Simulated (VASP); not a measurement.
# TlSn (Cmmm) in VASP: further runs

The runs below take TlSn through single point, with PBEsol.

Everything below comes from runs of VASP 6.6.1. Logs are shortened: lines on timing, memory, paths and dates and some standing lists are left out, and cuts for length are marked.

## 1. The cell of the first run

It takes space group Cmmm (No. 65, orthorhombic). Conventional cell: a = 5.086 Å, b = 5.138 Å, c = 4.375 Å, α = 90.00°, β = 90.00°, γ = 90.00°. Tl (site symmetry mmm) has 8 Sn at 3.35 to 3.37 Å and 6 Tl at 3.61 to 4.38 Å within 4.4 Å. Sn (site symmetry mmm) has 8 Tl at 3.35 to 3.37 Å and 6 Sn at 3.61 to 4.38 Å within 4.4 Å.

## 2. Single point, PBEsol (strain +0.0100 x Voigt [0, 0, 0, 0, 0, 1])

File INCAR:

```
ALGO = Fast
EDIFF = 1E-6
ENCUT = 520
GGA = PS
ISIF = 2
ISMEAR = 0
LASPH = T
LCHARG = T
LELF = T
LREAL = F
LVHAR = T
LWAVE = F
NBANDS = 20
NELM = 80
PREC = Accurate
SIGMA = 0.15
```

File KPOINTS:

```
k-points
0
Gamma
  14 14 12
```

File POSCAR:

```
TlSn
1.0
    3.6147298654      0.0180736493      0.0000000000
    0.0180736493      3.6147298654      0.0000000000
    0.0000000000      0.0000000000      4.3750000000
Tl Sn
1 1
Direct
    0.0000000000      0.0000000000      0.0000000000
    0.5000000000      0.5000000000      0.5000000000
```

Potentials or basis: VASP PAW PBE potentials, release 64 (Tl_d, Sn_d).

Command:

```bash
> cat potpaw_PBE.64/Tl_d/POTCAR potpaw_PBE.64/Sn_d/POTCAR > POTCAR
> mpirun -np 1 vasp_std > vasp.out
```

OUTCAR:

```text
EDIFF = 1E-6
   ENCUT = 520
   GGA = PS
   ISIF = 2
   ISMEAR = 0
   LASPH = T
   LREAL = F
   NELM = 80
   PREC = Accurate

 ion  position               nearest neighbor table
   1  0.000  0.000  0.000-   2 3.35   2 3.35   2 3.35   2 3.35   2 3.37   2 3.37   2 3.37   2 3.37

   2  0.500  0.500  0.500-   1 3.35   1 3.35   1 3.35   1 3.35   1 3.37   1 3.37   1 3.37   1 3.37

  LATTYP: Found a base centered orthorhombic cell.
 ALAT       =     5.0864400000
 B/A-ratio  =     1.0100502512
 C/A-ratio  =     0.8601300713

  Lattice vectors:

 A1 = (  -0.0180736493,  -3.6147298654,   0.0000000000)
 A2 = (   3.6147298654,   0.0180736493,   0.0000000000)
 A3 = (   0.0000000000,   0.0000000000,   4.3750000000)

Analysis of symmetry for initial positions (statically):
=====================================================================
 Subroutine PRICEL returns:
 Original cell was already a primitive cell.

 Routine SETGRP: Setting up the symmetry group for a
 base centered orthorhombic supercell.

 Subroutine GETGRP returns: Found  8 space group operations
 (whereof  8 operations were pure point group operations)
 out of a pool of  8 trial point group operations.

The static configuration has the point symmetry D_2h.

Analysis of symmetry for dynamics (positions and initial velocities):
=====================================================================
 Subroutine PRICEL returns:
 Original cell was already a primitive cell.

 Routine SETGRP: Setting up the symmetry group for a
 base centered orthorhombic supercell.

 Subroutine GETGRP returns: Found  8 space group operations
 (whereof  8 operations were pure point group operations)
 out of a pool of  8 trial point group operations.

The dynamic configuration has the point symmetry D_2h.

 Subroutine INISYM returns: Found  8 space group operations
 (whereof  8 operations are pure point group operations),
 and found     1 'primitive' translations

----------------------------------------------------------------------------------------

                                     Primitive cell

  volume of cell :      57.1635

  direct lattice vectors                    reciprocal lattice vectors
     3.614729865  0.018073649  0.000000000     0.276652762 -0.001383264  0.000000000
     0.018073649  3.614729865  0.000000000    -0.001383264  0.276652762  0.000000000
     0.000000000  0.000000000  4.375000000     0.000000000  0.000000000  0.228571429

  length of vectors
     3.614775049  3.614775049  4.375000000     0.276656220  0.276656220  0.228571429

  position of ions in fractional coordinates (direct lattice)
     0.000000000  0.000000000  0.000000000
     0.500000000  0.500000000  0.500000000

  ion indices of the primitive-cell ions
   primitive index   ion index
                 1           1
                 2           2

----------------------------------------------------------------------------------------

 KPOINTS: k-points

Automatic generation of k-mesh.
 Grid dimensions read from file:
 generate k-points for:   14   14   12

 Generating k-lattice:

  Cartesian coordinates                     Fractional coordinates (reciprocal lattice)
     0.019760912 -0.000098805  0.000000000     0.071428571 -0.000000000  0.000000000
    -0.000098805  0.019760912  0.000000000    -0.000000000  0.071428571  0.000000000
     0.000000000  0.000000000  0.019047619     0.000000000  0.000000000  0.083333333

  Length of vectors
     0.019761159  0.019761159  0.019047619

  Shift w.r.t. Gamma in fractional coordinates (k-lattice)
     0.000000000  0.000000000  0.000000000

 Subroutine IBZKPT returns following result:
 ===========================================

 Found    399 irreducible k-points:

 Following reciprocal coordinates:
            Coordinates               Weight
  0.000000  0.000000  0.000000      1.000000
  0.071429 -0.000000  0.000000      4.000000
  0.142857 -0.000000  0.000000      4.000000
  0.214286 -0.000000  0.000000      4.000000
  0.285714  0.000000  0.000000      4.000000
  0.357143 -0.000000  0.000000      4.000000
[... 16 lines left out ...]
  0.214286  0.142857  0.000000      4.000000
  0.285714  0.142857  0.000000      4.000000
 [... further k-points ...]
   k-points           NKPTS =    399   k-points in BZ     NKDIM =    399   number of bands    NBANDS=     20
   number of dos      NEDOS =    301   number of ions     NIONS =      2
   total plane-waves  NPLWV =  28224
   dimension x,y,z NGX =    28 NGY =   28 NGZ =   36
   dimension x,y,z NGXF=    56 NGYF=   56 NGZF=   72
   ions per type =               1   1
   NGX,Y,Z   is equivalent  to a cutoff of  12.88, 12.88, 13.68 a.u.
   NGXF,Y,Z  is equivalent  to a cutoff of  25.75, 25.75, 27.36 a.u.
 SYSTEM =  unknown system
   PREC   = accura    normal or accurate (medium, high low for compatibility)
   ISTART =      0    job   : 0-new  1-cont  2-samecut
   ICHARG =      2    charge: 1-file 2-atom 10-const
   ISPIN  =      1    spin polarized calculation?
   LNONCOLLINEAR =      F non collinear calculations
   LSORBIT =      F    spin-orbit coupling
   LASPH  =      T    aspherical Exc in radial PAW
   ENCUT  =  520.0 eV  38.22 Ry    6.18 a.u.   6.72  6.72  8.13*2*pi/ulx,y,z
   NELM   =     80;   NELMIN=  2; NELMDL= -5     # of ELM steps
   EDIFF  = 0.1E-05   stopping-criterion for ELM
   LREAL  =      F    real-space projection
   EDIFFG = 0.1E-04   stopping-criterion for IOM
   NSW    =      0    number of steps for IOM
   IBRION =     -1    ionic relax: 0-MD 1-quasi-New 2-CG
   NFREE  =      0    steps in history (QN), initial steepest desc. (CG)
   ISIF   =      2    stress and relaxation
   ISYM   =      2    0-nonsym 1-usesym 2-fastsym
   POTIM  = 0.5000    time-step for ionic-motion
   TEBEG  =    0.0;   TEEND  =   0.0 temperature during run
   PSTRESS=    0.0 pullay stress
   NELECT =      27.0000    total number of electrons
   NUPDOWN=      -1.0000    fix difference up-down
   EMIN   =  10.00;   EMAX   =-10.00  energy-range for DOS
   EFERMI =   0.00;   METHOD = LEGACY
   ISMEAR =     0;   SIGMA  =   0.15  broadening in eV -4-tet -1-fermi 0-gaus
   EFERMI_NEDOS =   21; number of points for ismear=-14 and -15
   IALGO  =     68    algorithm
   IMIX   =      4    mixing-type and parameters
     AMIX     =   0.40;   BMIX     =  1.00
     AMIX_MAG =   1.60;   BMIX_MAG =  1.00
  volume/ion in A,a.u.               =      28.58       192.88
  Fermi-wavevector in a.u.,A,eV,Ry     =   1.274940  2.409287 22.115893  1.625472
  Thomas-Fermi vector in A             =   2.407680
   LORBIT       =      0    0 simple, 1 ext, 2 COOP (PROOUT), +10 PAW based schemes
   GGA     = PS    functional components
   LHFCALC =     F    Hartree Fock is set to
   AEXX    =    0.0000 exact exchange contribution
   IVDW    =     0    specifies the selected vdW correction
   LEPSILON=     F    determine dielectric tensor
   LRPA    =     F    only Hartree local field effects (RPA)
 non-spin polarized calculation
 RMM-DIIS sequential band-by-band and
 Gauss-broadening in eV      SIGMA  =   0.15
  energy-cutoff  :      520.00
  volume of cell :       57.16
 maximum number of plane-waves:      1560
   NGX = 13   NGY = 13   NGZ = 17

 number of electron      26.9999984 magnetization

 Free energy of the ion-electron system (eV)
  ---------------------------------------------------
  ext. energy  EPLUGINS =         0.00000000
  ---------------------------------------------------
  free energy    TOTEN  =        -6.79234528 eV

  energy without entropy =       -6.78232322  energy(sigma->0) =       -6.78733425

 E-fermi :   6.8515     XC(G=0): -10.3216

 val. band max:        6.8491433190   @ k =  -0.4286   0.2857   0.2500
 cond. band min:       6.8568234365   @ k =   0.2857   0.0000   0.0000
 fundamental gap:      0.0076801175
 Fermi energy:         6.8515446933

 k-point     1 :       0.0000    0.0000    0.0000
  band No.  band energies     occupation
      1     -14.5962      2.00000
      2     -14.5646      2.00000
      3     -14.5348      2.00000
      4     -14.5332      2.00000
      5     -14.5205      2.00000
      6      -4.6844      2.00000
[... 12 lines left out ...]
     19      16.0045      0.00000
     20      16.0168      0.00000

 k-point     2 :       0.0714   -0.0000    0.0000
  band No.  band energies     occupation
      1     -14.5935      2.00000
      2     -14.5635      2.00000
      3     -14.5355      2.00000
      4     -14.5335      2.00000
      5     -14.5216      2.00000
      6      -4.6736      2.00000
[... 12 lines left out ...]
     19      15.4594      0.00000
     20      15.9870      0.00000

 k-point     3 :       0.1429   -0.0000    0.0000
  band No.  band energies     occupation
      1     -14.5870      2.00000
      2     -14.5592      2.00000
      3     -14.5387      2.00000
      4     -14.5332      2.00000
      5     -14.5246      2.00000
      6      -4.6480      2.00000
[... 12 lines left out ...]
     19      14.7024      0.00000
     20      15.8525      0.00000

 k-point     4 :       0.2143   -0.0000    0.0000
  band No.  band energies     occupation
      1     -14.5804      2.00000
      2     -14.5501      2.00000
      3     -14.5435      2.00000
      4     -14.5326      2.00000
      5     -14.5289      2.00000
      6      -4.6226      2.00000
[... 12 lines left out ...]
     19      15.4581      0.00000
     20      16.3036      0.00000

 k-point     5 :       0.2857    0.0000    0.0000
  band No.  band energies     occupation
      1     -14.5762      2.00000
      2     -14.5488      2.00000
      3     -14.5369      2.00000
      4     -14.5336      2.00000
      5     -14.5319      2.00000
      6      -4.6051      2.00000
[... 12 lines left out ...]
     19      14.7667      0.00000
     20      17.1587      0.00000
[... 353 lines left out ...]
      6      -4.6619      2.00000
[... 12 lines left out ...]
     19      15.3787      0.00000
     20      15.5087      0.00000

 k-point    22 :       0.1429    0.1429    0.0000
  band No.  band energies     occupation
      1     -14.5751      2.00000
      2     -14.5564      2.00000
      3     -14.5390      2.00000
      4     -14.5370      2.00000
      5     -14.5290      2.00000
      6      -4.5962      2.00000
[... 12 lines left out ...]
     19      14.5148      0.00000
     20      15.0613      0.00000

 k-point    23 :       0.2143    0.1429    0.0000
  band No.  band energies     occupation
      1     -14.5664      2.00000
      2     -14.5495      2.00000
      3     -14.5432      2.00000
      4     -14.5372      2.00000
      5     -14.5336      2.00000
      6      -4.5590      2.00000
[... 12 lines left out ...]
     19      14.7564      0.00000
     20      16.4331      0.00000

 k-point    24 :       0.2857    0.1429    0.0000
  band No.  band energies     occupation
      1     -14.5625      2.00000
      2     -14.5486      2.00000
      3     -14.5390      2.00000
      4     -14.5367      2.00000
      5     -14.5359      2.00000
      6      -4.5398      2.00000
[... 12 lines left out ...]
     19      15.0122      0.00000
     20      16.8400      0.00000

 [... further k-points ...]
[... 5 lines left out ...]
  --------------------------------------------------------------------------------------
  -------------------------------------------------------------------------------------
  Total       -0.7325434     -0.7325434     -0.4163325      0.0075447      0.0000000      0.0000000
  in kB      -20.5317067    -20.5317067    -11.6689556      0.2114636      0.0000000      0.0000000
  external PRESSURE =     -17.5774563 kB  Pullay stress =       0.0000000 kB

 VOLUME and BASIS-vectors are now :
 -----------------------------------------------------------------------------
  energy-cutoff  :      520.00
  volume of cell :       57.16
      direct lattice vectors                 reciprocal lattice vectors
     3.614729865  0.018073649  0.000000000     0.276652762 -0.001383264  0.000000000
     0.018073649  3.614729865  0.000000000    -0.001383264  0.276652762  0.000000000
     0.000000000  0.000000000  4.375000000     0.000000000  0.000000000  0.228571429

 POSITION                                       TOTAL-FORCE (eV/Angst)
 -----------------------------------------------------------------------------------
      0.00000      0.00000      0.00000         0.000000      0.000000      0.000000
      1.81640      1.81640      2.18750        -0.000000      0.000000      0.000000
 -----------------------------------------------------------------------------------
    total drift:                                0.000000      0.000000      0.000000

  FREE ENERGIE OF THE ION-ELECTRON SYSTEM (eV)
  ---------------------------------------------------
  free  energy   TOTEN  =        -6.7923452826 eV

  energy  without entropy=       -6.7823232181  energy(sigma->0) =       -6.78733425
```

Wall time 2.4 min (1 thread of Intel Xeon 6975P-C (Granite Rapids), shared host); peak memory 0.53 GiB.

Results:

```
Free energy            : -6.7923 eV
Pressure               : -1.8 GPa
Band gap on the k mesh : zero (an odd number of electrons rules out a gap without spin polarisation)
```

Caveat: the cell differs from its parent crystal (strain +0.0100 x Voigt [0, 0, 0, 0, 0, 1]); the PAW data sets were made with another functional, which shifts forces and pressure a little; spin-orbit coupling is left out, which moves the levels of the heavy elements.

## 3. Single point, PBEsol (strain +0.0250 x Voigt [0, 0, 0, 0, 0, 1])

File INCAR:

```
PREC = Accurate
ENCUT = 520
EDIFF = 1E-6
ISMEAR = 0
SIGMA = 0.15
LREAL = False
LASPH = True
NELM = 80
ALGO = Fast
ISIF = 2
LWAVE = False
LCHARG = False
GGA = PS
NBANDS = 20
```

File KPOINTS:

```
regular mesh
0
Gamma
  14 14 12
```

File POSCAR:

```
TlSn
1.0
    3.6147298654      0.0451841233      0.0000000000
    0.0451841233      3.6147298654      0.0000000000
    0.0000000000      0.0000000000      4.3750000000
Tl Sn
1 1
Direct
    0.0000000000      0.0000000000      0.0000000000
    0.5000000000      0.5000000000      0.5000000000
```

Potentials or basis: VASP PAW PBE potentials, release 64 (Tl_d, Sn_d).

Command:

```bash
> cat potpaw_PBE.64/Tl_d/POTCAR potpaw_PBE.64/Sn_d/POTCAR > POTCAR
> mpirun -np 1 vasp_std > vasp.out
```

It took 2.7 min on 1 thread of Intel Xeon 6975P-C (Granite Rapids), shared host; peak memory 0.53 GiB.

It converged, with:

| Quantity | Value |
| --- | --- |
| Free energy | -6.7925 eV |
| Pressure | -1.8 GPa |
| Band gap on the k mesh | zero (an odd number of electrons rules out a gap without spin polarisation) |

Stress tensor (GPa, compression positive):
```
-2.05 -0.01  0.00
-0.01 -2.05  0.00
 0.00  0.00 -1.19
```

Levels at points of the mesh, in eV from the Fermi level:
| k point | band 11 | band 12 | band 13 | band 14 | band 15 | band 16 | band 17 | band 18 |
| --- | --- | --- | --- | --- | --- | --- | --- | --- |
| (0.00, 0.00, 0.00) | -10.42 | -2.92 | -1.58 | 1.54 | 1.72 | 5.18 | 6.04 | 8.75 |
| (0.50, 0.00, 0.00) | -7.60 | -7.02 | 1.22 | 1.55 | 1.81 | 2.47 | 4.24 | 5.83 |
| (0.50, 0.50, 0.00) | -5.29 | -4.55 | -3.21 | -3.04 | 2.38 | 4.29 | 4.49 | 4.52 |
| (0.00, 0.00, 0.50) | -8.55 | -8.02 | 3.41 | 3.51 | 3.61 | 4.42 | 4.89 | 5.03 |
| (0.50, 0.00, 0.50) | -6.19 | -5.66 | -3.79 | -3.53 | 4.40 | 6.73 | 7.28 | 7.37 |
| (0.50, 0.50, 0.50) | -5.05 | -3.97 | -1.08 | -0.89 | -0.27 | -0.06 | 0.19 | 0.53 |

Caveat: the cell differs from its parent crystal (strain +0.0250 x Voigt [0, 0, 0, 0, 0, 1]); the PAW data sets were made with another functional, which shifts forces and pressure a little; spin-orbit coupling is left out, which moves the levels of the heavy elements.
